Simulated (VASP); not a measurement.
**TaN: molecular dynamics**

Wanted: temperature, pressure and structure of TaN along a short trajectory. The start is a cell from a database of measured crystal structures.

Calculated with VASP 6.6.1; PBE with D3(BJ); plane waves and PAW (Ta, N).

This is a report of a sequence of runs, with most program output left out.

### 1. Starting point

Symmetry: P6/mmm, No. 191, hexagonal system. Conventional cell: a = 5.191 Å, b = 5.191 Å, c = 2.908 Å, α = 90.00°, β = 90.00°, γ = 120.00°. Nearest to Ta lie 6 N at 2.09 Å. Nearest to Ta lie 6 N at 2.60 Å. N has 6 Ta at 2.09 to 2.60 Å nearest. Farther neighbours and most contacts between anions are not listed.

Structure file:

```cif
data_structure
_symmetry_space_group_name_H-M 'P6/mmm'
_symmetry_Int_Tables_number 191
_cell_length_a 5.1910
_cell_length_b 5.1910
_cell_length_c 2.9080
_cell_angle_alpha 90.000
_cell_angle_beta 90.000
_cell_angle_gamma 120.000
_cell_volume 67.86
loop_
_atom_site_label
_atom_site_type_symbol
_atom_site_symmetry_multiplicity
_atom_site_Wyckoff_symbol
_atom_site_fract_x
_atom_site_fract_y
_atom_site_fract_z
_atom_site_occupancy
Ta1 Ta 2 d 0.66667 0.33333 0.50000 1
Ta2 Ta 1 a 0.00000 0.00000 0.00000 1
N1 N 3 f 0.00000 0.50000 0.00000 1
```

### 2. Relax the host

The later steps need the crystal at this functional's own lattice; a raised cutoff keeps the stress reliable while the cell changes.

INCAR

```
SYSTEM = TaN
PREC = Accurate
ENCUT = 520
EDIFF = 1E-06
NELM = 120
ISMEAR = 0
SIGMA = 0.1
LREAL = .FALSE.
ALGO = Normal
GGA = PE
IVDW = 12
NBANDS = 21
LORBIT = 11
LWAVE = .FALSE.
LCHARG = .FALSE.
KPAR = 4
IBRION = 2
NSW = 40
ISIF = 3
EDIFFG = -0.02
POTIM = 0.4
```

POSCAR

```
TaN
1.0
    5.1910000000      0.0000000000      0.0000000000
   -2.5955000000      4.4955378710      0.0000000000
    0.0000000000      0.0000000000      2.9080000000
Ta N
3 3
Direct
    0.6666666667      0.3333333333      0.5000000000
    0.3333333333      0.6666666667      0.5000000000
    0.0000000000      0.0000000000      0.0000000000
    0.0000000000      0.5000000000      0.0000000000
    0.5000000000      0.5000000000      0.0000000000
    0.5000000000      0.0000000000      0.0000000000
```

KPOINTS

```
Automatic mesh
0
Gamma
4 4 7
0 0 0
```

Potentials, in the order of the species: Ta and N (PBE family, release 64).

Started as:

```sh
> mpirun -np 4 vasp_std
```

Elapsed: 13 s, on 4 MPI ranks of Intel Xeon 6975P-C (Granite Rapids), shared host; peak memory 0.86 GiB.

The k-mesh is coarse for a metal. The data set Ta keeps the semicore shell frozen, which is cheaper and a little less accurate. The run keeps the 24 symmetry operations of its start, so it cannot find a distortion of lower symmetry.

The steps of the relaxation:

```csv
step,energy less that of the first step (eV),largest force (eV/Å),pressure (GPa),volume (Å³)
1,0.0000,0.0000,3.37,67.86
2,0.0118,0.0000,-5.35,69.75
3,-0.0075,0.0000,-0.09,68.58
4,-0.0086,0.0000,0.02,68.64
```

```csv
"conventional cell, symmetrised",before,after,change
a (Å),5.191,5.220,+0.6 %
b (Å),5.191,5.220,+0.6 %
c (Å),2.908,2.909,+0.0 %
volume (Å³/atom),11.31,11.44,+1.1 %
```

The relaxed structure:

```xyz
6
Lattice="5.2200 0.0000 0.0000 -2.6100 4.5206 0.0000 0.0000 0.0000 2.9086" Properties=species:S:1:pos:R:3 pbc="T T T"
Ta    2.6100    1.5069    1.4543
Ta    0.0000    3.0138    1.4543
Ta    0.0000    0.0000    0.0000
N    -1.3050    2.2603    0.0000
N     1.3050    2.2603    0.0000
N     2.6100    0.0000    0.0000
```

Numbers from this step:

```
electronic cycles       : 36
electrons               : 30
free energy (TOTEN)     : -67.5927 eV
energy at zero smearing : -67.5891 eV
Fermi energy            : 8.352 eV
metallic                : yes
```

The run ended after 4 ionic steps, 0.009 eV below its first step, once forces and stress met EDIFFG = -0.02.

### 3. Molecular dynamics

System of this step: TaN. The structure is hexagonal, space group P6/mmm (No. 191). The conventional cell has a = 5.220 Å, b = 5.220 Å, c = 2.909 Å, α = 90.00°, β = 90.00°, γ = 120.00°. Nearest to Ta lie 6 N at 2.09 Å. Nearest to Ta lie 6 N at 2.61 Å and 2 Ta at 2.91 Å. Nearest to N lie 6 Ta at 2.09 to 2.61 Å. N has 6 Ta at 2.09 to 2.61 Å nearest. Farther neighbours and most contacts between anions are not listed.

Few k-points, a looser threshold and, at fixed cell, a modest cutoff make many steps affordable, at some cost in the accuracy of forces and more in that of pressure. The electronic smearing is set to the highest ionic temperature of the stage, and to no less than 300 K.

INCAR

```
SYSTEM = TaN
PREC = Normal
ENCUT = 340
EDIFF = 1E-04
NELM = 120
ISMEAR = -1
SIGMA = 0.1034
LREAL = Auto
ALGO = VeryFast
GGA = PE
IVDW = 12
NBANDS = 84
LWAVE = .FALSE.
LCHARG = .FALSE.
NCORE = 4
IBRION = 0
NSW = 210
POTIM = 1
TEBEG = 1200
TEEND = 1200
ISYM = 0
ISIF = 2
NELMIN = 4
MAXMIX = 40
NBLOCK = 1
RANDOM_SEED = 856559 0 0
NWRITE = 1
MDALGO = 2
SMASS = 1
```

POSCAR

```
TaN
1.0
   -2.6099918155      4.5206384318      2.9085641704
    5.2199836311      0.0000000000      2.9085641704
    5.2199836312      9.0412768636      0.0000000000
Ta N
12 12
Direct
    0.0833333333      0.4166666667      0.1250000000
    0.0833333333      0.4166666667      0.6250000000
    0.5833333333      0.9166666667      0.3750000000
    0.5833333333      0.9166666667      0.8750000000
    0.4166666667      0.0833333333      0.1250000000
    0.4166666667      0.0833333333      0.6250000000
    0.9166666667      0.5833333333      0.3750000000
    0.9166666667      0.5833333333      0.8750000000
    0.0000000000      0.0000000000      0.0000000000
    0.0000000000      0.0000000000      0.5000000000
    0.5000000000      0.5000000000      0.2500000000
    0.5000000000      0.5000000000      0.7500000000
    0.2500000000      0.7500000000      0.1250000000
    0.2500000000      0.7500000000      0.6250000000
    0.7500000000      0.2500000000      0.3750000000
    0.7500000000      0.2500000000      0.8750000000
    0.0000000000      0.0000000000      0.2500000000
    0.0000000000      0.0000000000      0.7500000000
    0.5000000000      0.5000000000      0.5000000000
    0.5000000000      0.5000000000      0.0000000000
    0.7500000000      0.2500000000      0.1250000000
    0.7500000000      0.2500000000      0.6250000000
    0.2500000000      0.7500000000      0.3750000000
    0.2500000000      0.7500000000      0.8750000000
```

KPOINTS

```
Automatic mesh
0
Gamma
2 2 2
0 0 0
```

Started as:

```sh
> mpirun -np 4 vasp_std
```

Run time: 16 min. Hardware: 4 MPI ranks; peak memory 0.88 GiB.

The trajectory, sampled:

```csv
time (fs),T (K),potential (meV/atom),conserved (meV/atom)
1.0,1200,0.0,0.00
15.0,1079,20.1,0.22
29.0,3029,-246.6,-0.42
43.0,684,-155.0,0.27
57.0,1077,-321.2,0.07
71.0,511,-314.7,0.18
85.0,853,-388.2,0.05
99.0,685,-376.8,0.10
112.0,910,-386.6,-0.02
126.0,782,-332.9,-0.05
140.0,1188,-315.9,-0.22
154.0,1145,-210.2,-0.36
168.0,2382,-255.4,-1.01
182.0,951,-51.2,-0.55
196.0,1458,-113.2,-0.73
210.0,2100,-260.6,-1.10
```

Mean square displacement at the end: Ta 0.020 Å², N 0.42 Å².

Positions (Å) and forces (eV/Å) at 210.0 fs:

```xyz
24
Lattice="-2.610 4.521 2.909 5.220 0.000 2.909 5.220 9.041 0.000" Properties=species:S:1:pos:R:3:forces:R:3 pbc="T T T"
Ta    2.651    1.397    1.455    0.424    0.349    0.798
Ta    5.280    6.063    1.368   -2.001   -1.092    1.869
Ta    5.172    6.284    4.302   -0.056   -4.136    1.243
Ta    7.924   10.497    4.369   -0.972   -0.300    0.739
Ta    0.085    3.122    1.357   -1.318   -0.646    3.515
Ta    2.529    7.477    1.460    2.136    0.580    0.086
Ta    2.511    7.438    4.335    1.608    2.467    0.040
Ta    5.251   11.947    4.435    0.730    1.509   -1.230
Ta    5.198    9.054    0.073    3.243   -1.713   -0.973
Ta    2.563    4.506    0.104   -1.020   -0.315   -0.764
Ta    2.621    4.467    2.990    0.702   -0.826   -0.723
Ta    5.171    9.150    2.818    2.235   -3.649    1.383
N     4.272    1.689    2.915   -1.442    2.377   -0.048
N     6.792    6.195    2.960   -0.424    2.141   -0.905
N     1.691    6.187    2.849   -2.600    1.325    0.989
N     4.282   10.794    2.981   -1.770    3.079   -1.573
N     1.628    2.758    0.103   -0.447   -0.997   -1.655
N     4.198    7.313    0.024    0.095   -1.517   -0.110
N     4.229    7.390    2.810   -1.267   -1.086    0.456
N     1.806    2.619    2.989   -2.914    1.065   -1.051
N    -0.458    4.468    3.023   -1.451   -0.130   -1.938
N     1.845    9.003    2.815    4.147    0.331    1.244
N     4.599    4.625    2.844    1.349   -0.796    0.478
N     7.179    8.895    3.029    1.014    1.976   -1.871
```

Numbers from this step:

- electronic cycles: 893
- electrons: 120
- mean temperature over the second half: 1362 K
- mean potential energy over the second half: -11.51 eV/atom
- drift of conserved energy: -11.66 meV/atom/ps

Second half of the stage. The pair distribution g(r) by r; read off at these points:

```csv
r (Å),Ta-Ta,Ta-N,N-N
0.04,0,0,0
0.21,0,0,0
0.39,0,0,0
0.56,0,0,0
0.64,0,0,0
0.81,0,0,0
0.99,0,0,0
1.16,0,0,0
1.33,0,0,0
1.50,0,0,0
1.67,0,0.036,0
1.84,0,0.164,0
1.93,0,1.03,0
2.10,0,6.83,0
2.27,0,2.67,0.059
2.44,0,0.203,0.288
2.61,0,0,1.27
2.79,0.521,0.111,3.60
2.87,2.97,0.141,3.70
2.96,2.72,0.231,2.48
3.04,2.17,0.568,0.819
3.21,2.36,0.367,0.117
3.30,4.71,0.274,0.186
3.39,4.69,0.3,0.344
3.56,0.488,0.987,0.376
3.73,0,0.742,0.713
3.90,0,1.54,2.29
4.07,0.708,0.967,2.93
4.16,1.83,0.925,1.00
4.33,0.41,0.799,0.243
4.50,0.07,1.96,0.534
4.67,0,2.47,0.616
4.84,0.009,0.397,0.397
5.01,0.241,0.493,0.479
5.19,2.45,0.921,1.59
5.27,3.85,0.823,1.45
5.36,1.94,1.15,0.775
5.44,0.642,1.15,0.335
5.61,0.225,0.672,0.363
5.79,0.749,0.647,0.958
5.96,4.57,0.549,4.33
```

From every step, with the plain mean of all displacements taken off; figures from the saved frames alone differ a little. The mean square displacement by time:

```csv
time (fs),Ta (Å²),N (Å²)
5,4.5e-4,0.0047
10,0.00170,0.0148
15,0.00350,0.0279
20,0.0058,0.0532
25,0.0086,0.113
30,0.0116,0.224
35,0.014,0.372
40,0.0152,0.485
45,0.015,0.504
50,0.0142,0.439
55,0.0131,0.347
60,0.0118,0.266
65,0.0101,0.211
70,0.0083,0.186
75,0.0066,0.191
80,0.00515,0.225
85,0.00405,0.282
90,0.003,0.348
95,0.002,0.396
100,0.0012,0.408
105,0.001,0.382
110,0.00155,0.331
115,0.0023,0.271
120,0.00315,0.218
125,0.0043,0.186
130,0.0058,0.183
135,0.0078,0.213
140,0.0102,0.277
145,0.0127,0.367
150,0.0151,0.455
155,0.0176,0.501
160,0.0204,0.475
165,0.0234,0.379
170,0.0257,0.26
175,0.0273,0.175
180,0.0282,0.132
185,0.0284,0.116
190,0.0277,0.122
195,0.0263,0.156
200,0.0245,0.223
205,0.0223,0.325
```

### 4. What came out

| Item | Value |
| --- | --- |
| stage 1 (nose, 1200 to 1200 K) | mean temperature over the second half 1362 K |

**Reading.** Over the second half of the last stage the temperature averages 1362 K, against a target of 1200 K at its end. The stage lasts 209 fs, and over its second half the mean square displacements average 0.016 Å² for Ta and 0.27 Å² for N. The run is short and the cell small, so averages carry sampling noise and a crystal can overheat past its melting point. The potential energy still drifts in the second half, so the structure has not settled and the averages are not those of equilibrium. Pair distances beyond half the cell's width count periodic images.

[Lines on the potential files, build, host, timing and source positions are cut from VASP's logs without a mark.]

[Logs are printed without paths, hosts, clocks, repeated set-up lines and the standing remarks that a program may print on its own settings, such as how far it seeks lower states.]

[Hosts, paths, dates, database ids (printed as entryN), source tags and the programs' standing remarks are cut or masked in the printed files.]

[Runs that stopped without an error message from VASP are left out.]
